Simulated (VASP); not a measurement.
# Rb2Te (Fm-3m): band edges, masses and strain, part 3 of 3

Aim: the gap of Rb2Te, the masses at its band edges and their response to strain. The start is a computed cell from the Materials Project.

VASP 6.6.1, plane waves and PAW; the level of theory is named at each step.

So far. Step 16 (Bands of the strained cell, strain along x 0.5 %): The run ends at a pressure of -1.28 GPa.

## (18) Orbitals for bands with HSE06 (continued)

The PAW data sets were made with LDA, a small mismatch for this functional.

This step gave:

```yaml
scf_cycles: 14
bands: 18
irreducible_k_points: 8
symmetry_operations: 48
free_energy_toten: -7.994 eV
fermi_energy: 0.0701 eV
pressure: 0.1537 GPa
valence_top_at_k: 0.5, 0.5, 0
gap_on_the_k_mesh: 1.900 eV
least_direct_gap_on_the_k_mesh: 2.096 eV
```

At this level the gap is 1.90 eV on the k-mesh of the self-consistent run, which can miss the band edges.

## (19) Bands with HSE06

This step: HSE06; plane waves and PAW (Rb_sv, Te) (VASP 6.6.1).

A quarter of screened exact exchange corrects much of the semilocal gap error; its cost forces a coarser mesh.

INCAR reads:

```
SYSTEM = Rb2Te
PREC = Accurate
ENCUT = 400
EDIFF = 1E-06
NELM = 100
ISMEAR = 0
SIGMA = 0.02
LREAL = .FALSE.
ALGO = Normal
LHFCALC = .TRUE.
AEXX = 0.25
GGA = PE
HFSCREEN = 0.2
LASPH = .TRUE.
NBANDS = 18
PRECFOCK = Fast
LORBIT = 11
LWAVE = .FALSE.
LCHARG = .FALSE.
KPAR = 4
ISIF = 2
```

POSCAR reads:

```
Rb2Te
1.0
    0.0000000000      4.2811040000      4.2811040000
    4.2811040000      0.0000000000      4.2811040000
    4.2811040000      4.2811040000      0.0000000000
Rb Te
2 1
Direct
    0.2500000000      0.2500000000      0.2500000000
    0.7500000000      0.7500000000      0.7500000000
    0.0000000000      0.0000000000      0.0000000000
```

KPOINTS reads:

```
Automatic mesh
0
Gamma
4 4 4
0 0 0
```

KPOINTS_OPT reads:

```
Line mode
8
Line-mode
Reciprocal
  0.00000000   0.00000000   0.00000000 GAMMA
  0.50000000   0.00000000   0.50000000 X

  0.50000000   0.00000000   0.50000000 X
  0.50000000   0.25000000   0.75000000 W

  0.50000000   0.25000000   0.75000000 W
  0.37500000   0.37500000   0.75000000 K

  0.37500000   0.37500000   0.75000000 K
  0.00000000   0.00000000   0.00000000 GAMMA

  0.00000000   0.00000000   0.00000000 GAMMA
  0.50000000   0.50000000   0.50000000 L

  0.50000000   0.50000000   0.50000000 L
  0.62500000   0.25000000   0.62500000 U

  0.62500000   0.25000000   0.62500000 U
  0.50000000   0.25000000   0.75000000 W

  0.50000000   0.25000000   0.75000000 W
  0.50000000   0.50000000   0.50000000 L

  0.50000000   0.50000000   0.50000000 L
  0.37500000   0.37500000   0.75000000 K

  0.62500000   0.25000000   0.62500000 U
  0.50000000   0.00000000   0.50000000 X
```

Potentials, in the order of the species: Rb_sv and Te (LDA family, release 64).

The WAVECAR or CHGCAR of an earlier step is read.

On the command line:

```bash
$ mpirun -np 4 vasp_std
```

Elapsed: 12 min, on 4 MPI ranks of Intel Xeon 6975P-C (Granite Rapids), shared host; peak memory 1.5 GiB.

The k-mesh is coarse for exact exchange; levels may shift by about 0.1 eV on a finer one.

This step gave:

```
free energy (TOTEN)               : -9.334 eV
Fermi energy                      : -0.4951 eV
pressure                          : -0.07175 GPa
least gap on mesh and path        : 2.654 eV
least direct gap on mesh and path : 2.843 eV
valence top at k                  : 0.5, 0, 0.5
```

Electronic bands along the path, in eV, zero at the valence-band top; v1 is the highest filled band, c1 the lowest empty one:

| point | v3 | v2 | v1 | c1 | c2 | c3 | c4 |
| --- | --- | --- | --- | --- | --- | --- | --- |
| Γ | -0.19 | -0.19 | -0.19 | 2.65 | 5.32 | 5.32 | 7.33 |
| 0.57 of the way | -0.61 | -0.07 | -0.07 | 4.02 | 4.90 | 5.65 | 5.84 |
| X | -0.76 | 0.00 | 0.00 | 3.76 | 4.86 | 6.40 | 6.59 |
| 0.43 of the way | -0.68 | -0.09 | 0.00 | 3.83 | 4.99 | 6.19 | 6.58 |
| W | -0.39 | -0.39 | -0.01 | 3.95 | 5.48 | 5.48 | 6.28 |
| 0.57 of the way | -0.53 | -0.25 | -0.01 | 3.95 | 5.19 | 5.87 | 6.31 |
| K | -0.56 | -0.21 | -0.02 | 3.96 | 5.11 | 6.09 | 6.32 |
| 0.43 of the way | -0.48 | -0.18 | -0.10 | 4.16 | 5.12 | 5.43 | 6.14 |
| Γ | -0.19 | -0.19 | -0.19 | 2.65 | 5.32 | 5.32 | 7.33 |
| 0.43 of the way | -0.40 | -0.14 | -0.14 | 3.39 | 5.37 | 5.37 | 6.43 |
| L | -0.59 | -0.07 | -0.07 | 4.62 | 4.93 | 5.57 | 5.57 |
| 0.57 of the way | -0.50 | -0.23 | -0.04 | 4.29 | 5.06 | 5.80 | 5.84 |
| U | -0.56 | -0.21 | -0.02 | 3.96 | 5.11 | 6.09 | 6.32 |
| 0.43 of the way | -0.53 | -0.25 | -0.01 | 3.95 | 5.19 | 5.87 | 6.31 |
| W | -0.39 | -0.39 | -0.01 | 3.95 | 5.48 | 5.48 | 6.28 |
| 0.43 of the way | -0.47 | -0.28 | -0.04 | 4.20 | 5.19 | 5.69 | 5.92 |
| L | -0.59 | -0.07 | -0.07 | 4.62 | 4.93 | 5.57 | 5.57 |
| 0.43 of the way | -0.53 | -0.18 | -0.06 | 4.47 | 4.91 | 5.72 | 5.80 |
| K | -0.56 | -0.21 | -0.02 | 3.96 | 5.11 | 6.09 | 6.32 |
| jump to U | -0.56 | -0.21 | -0.02 | 3.96 | 5.11 | 6.09 | 6.32 |
| 0.43 of the way | -0.69 | -0.08 | -0.01 | 3.83 | 4.96 | 6.34 | 6.43 |
| X | -0.76 | 0.00 | 0.00 | 3.76 | 4.86 | 6.40 | 6.59 |

Of the projections kept (Rb, Te), the largest for each band there; the rest of the weight can lie on other orbitals:

| point | v3 | v2 | v1 | c1 | c2 | c3 | c4 |
| --- | --- | --- | --- | --- | --- | --- | --- |
| Γ | Te 0.95 | Te 0.94 | Te 0.95 | Te 0.54 | Rb 0.89 | Rb 0.89 | Rb 0.63 |
| X | Te 0.93 | Te 0.92 | Te 0.92 | Rb 0.88 | Rb 0.86 | Rb 1.00 | Te 0.70 |
| W | Te 0.92 | Te 0.92 | Te 0.92 | Rb 0.80 | Rb 0.64 | Rb 0.64 | Rb 0.81 |
| K | Te 0.92 | Te 0.91 | Te 0.92 | Rb 0.79 | Rb 0.71 | Te 0.55 | Rb 0.83 |
| Γ | Te 0.95 | Te 0.94 | Te 0.95 | Te 0.54 | Rb 0.89 | Rb 0.89 | Rb 0.63 |
| L | Te 0.90 | Te 0.93 | Te 0.93 | Rb 0.64 | Te 0.62 | Rb 0.85 | Rb 0.85 |

At this level the gap is 2.65 eV.

## (20) What came out

```json
{"gap, LDA": "1.66 eV", "gap with spin-orbit coupling": "1.48 eV", "gap, HSE06 without spin-orbit coupling": "2.65 eV", "electron masses, over the table's valid entries, with spin-orbit coupling": "0.28 to 0.28 electron masses", "hole masses, over the table's valid entries, with spin-orbit coupling": "1.6 to 4.5 electron masses", "mean electronic dielectric constant": "3.57"}
```

What this shows: In this Fm-3m structure the LDA gap is 1.66 eV and indirect; the smallest direct gap is 1.87 eV. Spin-orbit coupling changes the gap by -186 meV on the same mesh. HSE06, on a coarser mesh, gives 2.65 eV, 0.99 eV more. The masses of the two step lengths differ by up to 1 %, so the edges with valid masses are near parabolic there; other directions were not tested. The strain series leaves spin-orbit coupling out, which changes how the degenerate or nearly degenerate top splits under uniaxial strain, so those slopes would differ with it. Stretching all axes by 0.5 % moves the gap by -22 meV. Where a small direct gap sets a mass, a semilocal functional that makes the gap too small makes the mass too light; phonons, excitons and temperature are left out.

[Lines on the potential files, build, host, timing and source positions are cut from VASP's logs without a mark.]

[Logs are printed without paths, hosts, clocks, repeated set-up lines and the standing remarks that a program may print on its own settings, such as how far it seeks lower states.]

[Hosts, paths, dates, database ids (printed as entryN), source tags and the programs' standing remarks are cut or masked in the printed files.]

[In band tables of VASP the shares of atoms and orbitals are scaled to a sum of 1 inside the atoms' spheres.]

[Gaps and slopes under strain along one axis are those of the sampled path and mesh points; where strain splits equal valleys, another of them can be the edge.]
